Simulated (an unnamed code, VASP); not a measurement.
# TaSe2 in two plane-wave programs, part 2 of 2

Wanted: the spread between two codes on one cell, functional and k mesh. The structure shown comes from an earlier run, which isn't shown and may have moved the atoms alone.

VASP 6.6.1 and the unnamed code.

So far: Starting point; the unnamed code: elastic constants, LDA.

**3. VASP: elastic constants, LDA**

Level of this step: LDA; plane waves and PAW (Ta_pv, Se) (VASP).

The same cell, functional (in two slightly different forms), mesh and smearing now go to VASP, with its own data sets.

Lines of VASP's logs that name or quote its potential files are left out.

INCAR

```
SYSTEM = TaSe2
PREC = Accurate
ENCUT = 500
EDIFF = 1E-08
NELM = 120
ISMEAR = 0
SIGMA = 0.05
LREAL = .FALSE.
ALGO = Normal
GGA = CA
NBANDS = 29
LASPH = .TRUE.
LORBIT = 11
LWAVE = .FALSE.
LCHARG = .FALSE.
ISIF = 3
IBRION = 6
NFREE = 2
POTIM = 0.015
NSW = 1
GGA_COMPAT = .FALSE.
KPAR = 2
```

POSCAR

```
TaSe2
1.0
    3.3982876326      0.0000000000      0.0000000000
   -1.6991438163      2.9430034192      0.0000000000
    0.0000000000      0.0000000000     12.1785117751
Ta Se
2 4
Direct
    0.0000000000      0.0000000000      0.2500000000
    0.0000000000      0.0000000000      0.7500000000
    0.3333333333      0.6666666667      0.1141679520
    0.6666666667      0.3333333333      0.6141679520
    0.3333333333      0.6666666667      0.3858320480
    0.6666666667      0.3333333333      0.8858320480
```

KPOINTS

```
Automatic mesh
0
Gamma
9 9 2
0 0 0
```

PAW data sets: Ta_pv and Se (LDA family, release 64).

The run is started by

```
$ mpirun -np 2 vasp_std
```

Numbers of over 12 decimals in the logs are rounded to 6 here.

The log of the run:

```text
[banner, memory and clock lines left out]
running    2 mpi-ranks, on    1 nodes
 distrk:  each k-point on    1 cores,    2 groups
 distr:  one band on    1 cores,    1 groups

 POSCAR found type information on POSCAR TaSe
 POSCAR found :  2 types and       6 ions
 LDA part: xc-table for (Slater(with rela. corr.)+CA(PZ))
 , standard interpolation
 POSCAR, INCAR and KPOINTS ok, starting setup
 FFT: planning ... GRIDC
 FFT: planning ... GRID_SOFT
 FFT: planning ... GRID
 WAVECAR not read
 entering main loop
       N       E                     dE             d eps       ncg     rms          rms(c)
DAV:   1     0.341070825054E+03    0.34107E+03   -0.22712E+04  1416   0.143E+03
DAV:   2    -0.289965783914E+02   -0.37007E+03   -0.35956E+03  1706   0.344E+02
DAV:   3    -0.490369768306E+02   -0.20040E+02   -0.19610E+02  1757   0.730E+01
DAV:   4    -0.494216303681E+02   -0.38465E+00   -0.38209E+00  1736   0.100E+01
DAV:   5    -0.494291865379E+02   -0.75562E-02   -0.75450E-02  1758   0.128E+00    0.230E+01
DAV:   6    -0.476792956399E+02    0.17499E+01   -0.85714E+00  1677   0.144E+01    0.108E+01
DAV:   7    -0.474799018910E+02    0.19939E+00   -0.32332E+00  1672   0.707E+00    0.421E+00
DAV:   8    -0.473420588507E+02    0.13784E+00   -0.55373E-01  1773   0.391E+00    0.764E-01
DAV:   9    -0.473418708768E+02    0.18797E-03   -0.39025E-02  1746   0.917E-01    0.315E-01
DAV:  10    -0.473406143836E+02    0.12565E-02   -0.11842E-02  1770   0.617E-01    0.163E-01
DAV:  11    -0.473405260840E+02    0.88300E-04   -0.24369E-03  1716   0.263E-01    0.120E-01
DAV:  12    -0.473404810162E+02    0.45068E-04   -0.11179E-04  1650   0.667E-02    0.525E-02
DAV:  13    -0.473404670211E+02    0.13995E-04   -0.80667E-05  1740   0.464E-02    0.110E-02
DAV:  14    -0.473404672505E+02   -0.22947E-06   -0.28354E-06  1746   0.921E-03    0.373E-03
DAV:  15    -0.473404672466E+02    0.39290E-08   -0.79880E-08  1529   0.146E-03
   1 F= -.47340467E+02 E0= -.47338200E+02  d E =-.453395E-02
[... from here on, the cycles between the ionic steps are left out ...]
   2 F= -.47329153E+02 E0= -.47327096E+02  d E =-.411418E-02
   3 F= -.47315906E+02 E0= -.47313638E+02  d E =-.453573E-02
  15 F= -.47338783E+02 E0= -.47336508E+02  d E =-.454946E-02
  16 F= -.47338181E+02 E0= -.47335982E+02  d E =-.439822E-02
  17 F= -.47338181E+02 E0= -.47335982E+02  d E =-.439830E-02
  18 F= -.47339716E+02 E0= -.47337446E+02  d E =-.453916E-02
  19 F= -.47339716E+02 E0= -.47337446E+02  d E =-.453916E-02
  20 F= -.47337752E+02 E0= -.47335525E+02  d E =-.445284E-02
 Finite differences progress:
  Degree of freedom:  10/ 10
  Displacement:        1/  2
  Total:              19/ 20
 bond charge predicted
       N       E                     dE             d eps       ncg     rms          rms(c)
DAV:   1    -0.473377400009E+02    0.11672E-04   -0.80032E-01  1435   0.334E+00    0.449E-01
DAV:   2    -0.473411157144E+02   -0.33757E-02   -0.48071E-02  1648   0.805E-01    0.217E-01
DAV:   3    -0.473406246436E+02    0.49107E-03   -0.21927E-02  1828   0.413E-01    0.183E-01
DAV:   4    -0.473401669270E+02    0.45772E-03   -0.29547E-03  1802   0.183E-01    0.925E-02
DAV:   5    -0.473401554395E+02    0.11487E-04   -0.21559E-04  1643   0.660E-02    0.210E-02
DAV:   6    -0.473401548453E+02    0.59423E-06   -0.18589E-05  1655   0.220E-02    0.101E-02
DAV:   7    -0.473401536129E+02    0.12324E-05   -0.35626E-06  1675   0.875E-03    0.550E-03
DAV:   8    -0.473401533820E+02    0.23095E-06   -0.17324E-06  1650   0.553E-03    0.160E-03
DAV:   9    -0.473401533909E+02   -0.89517E-08   -0.17062E-07  1627   0.170E-03    0.845E-04
DAV:  10    -0.473401533882E+02    0.27403E-08   -0.78861E-09  1046   0.438E-04
  21 F= -.47340153E+02 E0= -.47337886E+02  d E =-.453434E-02
 Finite differences progress:
  Degree of freedom:  10/ 10
  Displacement:        2/  2
  Total:              20/ 20
```

Hardware: 2 MPI ranks of AMD EPYC 7R43 (Zen 3), shared host.

Parts of OUTCAR (step 3):

```text
ion  position               nearest neighbor table
   1  0.000  0.000  0.250-   3 2.57   5 2.57   3 2.57   5 2.57   3 2.57   5 2.57
   2  0.000  0.000  0.750-   4 2.57   6 2.57   4 2.57   6 2.57   4 2.57   6 2.57
   3  0.333  0.667  0.114-   1 2.57   1 2.57   1 2.57
   4  0.667  0.333  0.614-   2 2.57   2 2.57   2 2.57
   5  0.333  0.667  0.386-   1 2.57   1 2.57   1 2.57
   6  0.667  0.333  0.886-   2 2.57   2 2.57   2 2.57

  LATTYP: Found a hexagonal cell.
 ALAT       =     3.3982876326
 C/A-ratio  =     3.5837201237

 Subroutine GETGRP returns: Found 24 space group operations
 (whereof 12 operations were pure point group operations)

The static configuration has the point symmetry D_3d.
 The point group associated with its full space group is D_6h.

 Found     24 irreducible k-points:

   k-points           NKPTS =     24   k-points in BZ     NKDIM =     24   number of bands    NBANDS=     29

   dimension x,y,z NGX =    28 NGY =   28 NGZ =   90
   dimension x,y,z NGXF=    56 NGYF=   56 NGZF=  180

   ENCUT  =  500.0 eV  36.75 Ry    6.06 a.u.   6.20  6.20 22.20*2*pi/ulx,y,z

   NELECT =      46.0000    total number of electrons

 k-points in reciprocal lattice and weights: Automatic mesh
   0.00000000  0.00000000  0.00000000       0.006
   0.11111111  0.00000000  0.00000000       0.037
   0.22222222  0.00000000  0.00000000       0.037
   0.33333333  0.00000000  0.00000000       0.037
   0.44444444  0.00000000  0.00000000       0.037
   0.11111111  0.11111111  0.00000000       0.037
   0.22222222  0.11111111  0.00000000       0.074
   0.33333333  0.11111111  0.00000000       0.074
   0.44444444  0.11111111  0.00000000       0.037
[...]
0.33333333  0.22222222  0.50000000       0.074
   0.33333333  0.33333333  0.50000000       0.012

 average (electrostatic) potential at core
       1 -38.3171       2 -38.3035       3 -59.1948       4 -59.2045       5 -59.2145
       6 -59.2092

 E-fermi :   4.8642

 k-point     1 :       0.0000    0.0000    0.0000
  band No.  band energies     occupation
    ...
     17       2.8774      2.00000
     18       3.9109      2.00000
     19       3.9109      2.00000
     20       3.9912      2.00000
     21       3.9912      2.00000
     22       5.0200      0.00001
     23       5.1769      0.00000
     24       6.2983      0.00000
     25       7.9209      0.00000
     26       7.9209      0.00000
    ...

 k-point     2 :       0.1111    0.0000    0.0000
  band No.  band energies     occupation
    ...
     17       3.0373      2.00000
     18       3.3855      2.00000
     19       3.5764      2.00000
     20       3.7343      2.00000
     21       3.7498      2.00000
     22       4.9935      0.00025
     23       5.0338      0.00000
     24       5.8273      0.00000
     25       7.6573      0.00000
     26       7.8713      0.00000
    ...

 k-point     3 :       0.2222    0.0000    0.0000
  band No.  band energies     occupation
    ...
     19       3.1707      2.00000
     20       3.2367      2.00000
     21       3.4470      2.00000
     22       4.6135      2.00000
     23       4.6639      2.00000
     24       5.0338      0.00000
     25       7.1068      0.00000
     26       7.5973      0.00000
     27       7.9060      0.00000
     28       8.0683      0.00000
    ...

 Eigenvectors and eigenvalues of the dynamical matrix
 ----------------------------------------------------

   1 f  =    8.231252 THz    51.718482 2PiTHz  274.565016 cm-1    34.041708 meV
             X         Y         Z           dx          dy          dz
      0.000000  0.000000  3.044628     0.000000    0.000000    0.464690
      0.000000  0.000000  9.133884     0.000000   -0.000000   -0.464690
     -0.000000  1.962002  1.390396    -0.000000   -0.000000   -0.376871
      1.699144  0.981001  7.479652    -0.000000    0.000000    0.376871
     -0.000000  1.962002  4.698860    -0.000000   -0.000000   -0.376871
      1.699144  0.981001 10.788116    -0.000000    0.000000    0.376871

   2 f  =    7.266342 THz    45.655773 2PiTHz  242.379076 cm-1    30.051162 meV
             X         Y         Z           dx          dy          dz
      0.000000  0.000000  3.044628    -0.000000    0.000000    0.484107
      0.000000  0.000000  9.133884     0.000000   -0.000000    0.484107
     -0.000000  1.962002  1.390396     0.000000   -0.000000   -0.364445
      1.699144  0.981001  7.479652    -0.000000    0.000000   -0.364445
     -0.000000  1.962002  4.698860     0.000000   -0.000000   -0.364445
      1.699144  0.981001 10.788116    -0.000000    0.000000   -0.364445

   3 f  =    7.144540 THz    44.890467 2PiTHz  238.316192 cm-1    29.547429 meV
             X         Y         Z           dx          dy          dz
      0.000000  0.000000  3.044628    -0.000000   -0.000000    0.000000
      0.000000  0.000000  9.133884    -0.000000   -0.000000    0.000000
     -0.000000  1.962002  1.390396     0.000000    0.000000   -0.500000
      1.699144  0.981001  7.479652     0.000000    0.000000   -0.500000
     -0.000000  1.962002  4.698860     0.000000    0.000000    0.500000
      1.699144  0.981001 10.788116     0.000000    0.000000    0.500000

   4 f  =    6.958458 THz    43.721280 2PiTHz  232.109169 cm-1    28.777856 meV
             X         Y         Z           dx          dy          dz
      0.000000  0.000000  3.044628     0.000000    0.000000   -0.000000
      0.000000  0.000000  9.133884    -0.000000    0.000000   -0.000000
     -0.000000  1.962002  1.390396    -0.000000   -0.000000    0.500000
      1.699144  0.981001  7.479652     0.000000   -0.000000   -0.500000
     -0.000000  1.962002  4.698860    -0.000000   -0.000000   -0.500000
      1.699144  0.981001 10.788116     0.000000   -0.000000    0.500000

   5 f  =    6.665968 THz    41.883514 2PiTHz  222.352767 cm-1    27.568217 meV
             X         Y         Z           dx          dy          dz
      0.000000  0.000000  3.044628     0.000082    0.482640    0.000000
      0.000000  0.000000  9.133884     0.000082    0.482640   -0.000000
     -0.000000  1.962002  1.390396    -0.000062   -0.365417   -0.000000
      1.699144  0.981001  7.479652    -0.000062   -0.365417    0.000000
     -0.000000  1.962002  4.698860    -0.000062   -0.365417    0.000000
      1.699144  0.981001 10.788116    -0.000062   -0.365417   -0.000000

   6 f  =    6.665968 THz    41.883514 2PiTHz  222.352767 cm-1    27.568217 meV
             X         Y         Z           dx          dy          dz
      0.000000  0.000000  3.044628    -0.482640    0.000082    0.000000
      0.000000  0.000000  9.133884    -0.482640    0.000082   -0.000000
     -0.000000  1.962002  1.390396     0.365417   -0.000062    0.000000
      1.699144  0.981001  7.479652     0.365417   -0.000062    0.000000
     -0.000000  1.962002  4.698860     0.365417   -0.000062   -0.000000
      1.699144  0.981001 10.788116     0.365417   -0.000062   -0.000000

   7 f  =    6.430989 THz    40.407095 2PiTHz  214.514698 cm-1    26.596421 meV
             X         Y         Z           dx          dy          dz
      0.000000  0.000000  3.044628    -0.000053    0.483243    0.000000
      0.000000  0.000000  9.133884     0.000053   -0.483243   -0.000000
     -0.000000  1.962002  1.390396     0.000040   -0.365018    0.000000
      1.699144  0.981001  7.479652    -0.000040    0.365018    0.000000
     -0.000000  1.962002  4.698860     0.000040   -0.365018    0.000000
      1.699144  0.981001 10.788116    -0.000040    0.365018   -0.000000

   8 f  =    6.430989 THz    40.407095 2PiTHz  214.514698 cm-1    26.596421 meV
             X         Y         Z           dx          dy          dz
      0.000000  0.000000  3.044628     0.483243    0.000053    0.000000
      0.000000  0.000000  9.133884    -0.483243   -0.000053   -0.000000
     -0.000000  1.962002  1.390396    -0.365018   -0.000040    0.000000
      1.699144  0.981001  7.479652     0.365018    0.000040    0.000000
     -0.000000  1.962002  4.698860    -0.365018   -0.000040   -0.000000
      1.699144  0.981001 10.788116     0.365018    0.000040   -0.000000

   9 f  =    4.304301 THz    27.044724 2PiTHz  143.576043 cm-1    17.801153 meV
             X         Y         Z           dx          dy          dz
      0.000000  0.000000  3.044628     0.000000   -0.000000   -0.000000
      0.000000  0.000000  9.133884     0.000000   -0.000000   -0.000000
     -0.000000  1.962002  1.390396    -0.000030   -0.500000   -0.000000
      1.699144  0.981001  7.479652    -0.000030   -0.500000   -0.000000
     -0.000000  1.962002  4.698860     0.000030    0.500000   -0.000000
      1.699144  0.981001 10.788116     0.000030    0.500000   -0.000000

  10 f  =    4.304301 THz    27.044724 2PiTHz  143.576043 cm-1    17.801153 meV
             X         Y         Z           dx          dy          dz
      0.000000  0.000000  3.044628    -0.000000   -0.000000    0.000000
      0.000000  0.000000  9.133884    -0.000000   -0.000000   -0.000000
     -0.000000  1.962002  1.390396    -0.500000    0.000030    0.000000
      1.699144  0.981001  7.479652    -0.500000    0.000030    0.000000
     -0.000000  1.962002  4.698860     0.500000   -0.000030    0.000000
      1.699144  0.981001 10.788116     0.500000   -0.000030   -0.000000

  11 f  =    4.247447 THz    26.687495 2PiTHz  141.679573 cm-1    17.566020 meV
             X         Y         Z           dx          dy          dz
      0.000000  0.000000  3.044628    -0.000000   -0.000000   -0.000000
      0.000000  0.000000  9.133884    -0.000000   -0.000000    0.000000
     -0.000000  1.962002  1.390396     0.000117   -0.500000   -0.000000
      1.699144  0.981001  7.479652    -0.000117    0.500000    0.000000
     -0.000000  1.962002  4.698860    -0.000117    0.500000   -0.000000
      1.699144  0.981001 10.788116     0.000117   -0.500000    0.000000

  12 f  =    4.247447 THz    26.687495 2PiTHz  141.679573 cm-1    17.566020 meV
             X         Y         Z           dx          dy          dz
      0.000000  0.000000  3.044628     0.000000   -0.000000    0.000000
      0.000000  0.000000  9.133884     0.000000   -0.000000   -0.000000
     -0.000000  1.962002  1.390396     0.500000    0.000117    0.000000
      1.699144  0.981001  7.479652    -0.500000   -0.000117   -0.000000
     -0.000000  1.962002  4.698860    -0.500000   -0.000117    0.000000
      1.699144  0.981001 10.788116     0.500000    0.000117   -0.000000

  13 f  =    1.393924 THz     8.758281 2PiTHz   46.496289 cm-1     5.764802 meV
             X         Y         Z           dx          dy          dz
      0.000000  0.000000  3.044628     0.000000    0.000000   -0.532976
      0.000000  0.000000  9.133884    -0.000000   -0.000000    0.532976
     -0.000000  1.962002  1.390396     0.000000    0.000000   -0.328586
      1.699144  0.981001  7.479652    -0.000000   -0.000000    0.328586
     -0.000000  1.962002  4.698860     0.000000    0.000000   -0.328586
      1.699144  0.981001 10.788116    -0.000000   -0.000000    0.328586
    [... 43 further lines ...]
     -0.000000  1.962002  4.698860    -0.000000    0.000000    0.342315
      1.699144  0.981001 10.788116    -0.000000    0.000000    0.342315

 ELASTIC MODULI CONTR FROM IONIC RELAXATION (kBar)
 Direction    XX          YY          ZZ          XY          YZ          ZX
 --------------------------------------------------------------------------------
 XX        -398.1072   -235.7332   -756.1458     -0.0000      0.0000     -0.0000
 YY        -235.7332   -398.1072   -756.1458      0.0000     -0.0000      0.0000
 ZZ        -756.1458   -756.1458  -1804.1022      0.0000     -0.0000     -0.0000
 XY          -0.0000      0.0000      0.0000    -81.1870     -0.0000      0.0000
 YZ          -0.0000      0.0000     -0.0000     -0.0000   -632.3003     -0.0000
 ZX          -0.0000      0.0000     -0.0000      0.0000     -0.0000   -632.3001
 --------------------------------------------------------------------------------

 TOTAL ELASTIC MODULI (kBar)
 Direction    XX          YY          ZZ          XY          YZ          ZX
 --------------------------------------------------------------------------------
 XX        1696.0624    525.9100    139.4024     -0.0000      0.0000     -0.0000
 YY         525.9100   1696.0624    139.4024      0.0000     -0.0000      0.0000
 ZZ         139.4024    139.4024    618.4200      0.0000     -0.0000     -0.0000
 XY          -0.0000      0.0000      0.0000    585.0762     -0.0000      0.0000
 YZ          -0.0000      0.0000     -0.0000     -0.0000    234.4657     -0.0000
 ZX          -0.0000      0.0000     -0.0000      0.0000     -0.0000    234.4659
 --------------------------------------------------------------------------------

 total charge
# of ion       s       p       d       tot
------------------------------------------
    1        0.293   6.187   2.392   8.871
    2        0.293   6.187   2.392   8.871
    3        1.474   2.377   0.061   3.912
    4        1.474   2.377   0.061   3.912
    5        1.474   2.377   0.061   3.912
    6        1.474   2.377   0.061   3.912
--------------------------------------------------
tot          6.481  21.882   5.029  33.391

[... 3 further parts left out ...]
```

CONTCAR:

```
TaSe2
   1.00000000000000
     3.3982876326000002    0.0000000000000000    0.0000000000000000
    -1.6991438163000001    2.9430034192000001    0.0000000000000000
     0.0000000000000000    0.0000000000000000   12.1785117751000005
  Ta              Se
     2     4
Direct
     0.0000000000000000    0.0000000000000000    0.2500000000000000
     0.0000000000000000    0.0000000000000000    0.7500000000000000
     0.3333333332999970    0.6666666667000030    0.1129362744127074
     0.6666666667000030    0.3333333332999970    0.6141679520000025
     0.3333333332999970    0.6666666667000030    0.3858320479999975
     0.6666666667000030    0.3333333332999970    0.8858320479999975
```

Levels, forces or a CONTCAR printed for this step are those of its last displaced cell, not of the structure at rest.

**4. Side by side**

Known differences besides the potentials themselves: the two LDA forms differ slightly; the data sets hold 90 valence electrons in the unnamed code (on its default PAW (the set named soft_2) files) and 46 in VASP; the cutoff is 420 eV in the unnamed code and 500 eV in VASP; VASP's log shows a relativistic correction to its local exchange, the unnamed code's none; VASP takes each elastic constant from one size of strain, the unnamed code from those that its log lists. Total energies have different zeros and are not compared.

Both answers:

| quantity | unnamed code | VASP | difference |
| --- | --- | --- | --- |
| C11 (GPa) | 168.8 | 169.6 | -0.48 % |
| C22 (GPa) | 168.8 | 169.6 | -0.48 % |
| C33 (GPa) | 67.8 | 61.8 | +9.69 % |
| C12 (GPa) | 51.7 | 52.6 | -1.64 % |
| C13 (GPa) | 13.4 | 13.9 | -3.64 % |
| C23 (GPa) | 13.4 | 13.9 | -3.64 % |
| C44 (GPa) | 21.2 | 23.4 | -9.45 % |
| C55 (GPa) | 21.2 | 23.4 | -9.45 % |
| C66 (GPa) | 58.5 | 58.5 | +0.04 % |

**5. Summary of results**

```json
{
  "difference in C33 (elastic constants, LDA)": "9.7 %"
}
```

What this shows: The difference in C33 is 9.7 % (elastic constants, LDA), beyond the 5 % picked in this series as the mark of a large difference. The data sets hold unlike numbers of valence electrons (90 in the unnamed code and 46 in VASP), so part of the differences may come from the potentials. Such differences can come from data sets, numerical settings and the points named under the comparisons, not from the functional's error against experiment.

[Lines on the potential files, build, host, timing and source positions are cut from VASP's logs without a mark.]

[Logs are printed without paths, hosts, clocks, repeated set-up lines and the standing remarks that a program may print on its own settings, such as how far it seeks lower states.]

[Hosts, paths, dates, database ids (printed as entryN), source tags and the programs' standing remarks are cut or masked in the printed files.]

[VASP runs that did not converge can be left out without a line of their own.]
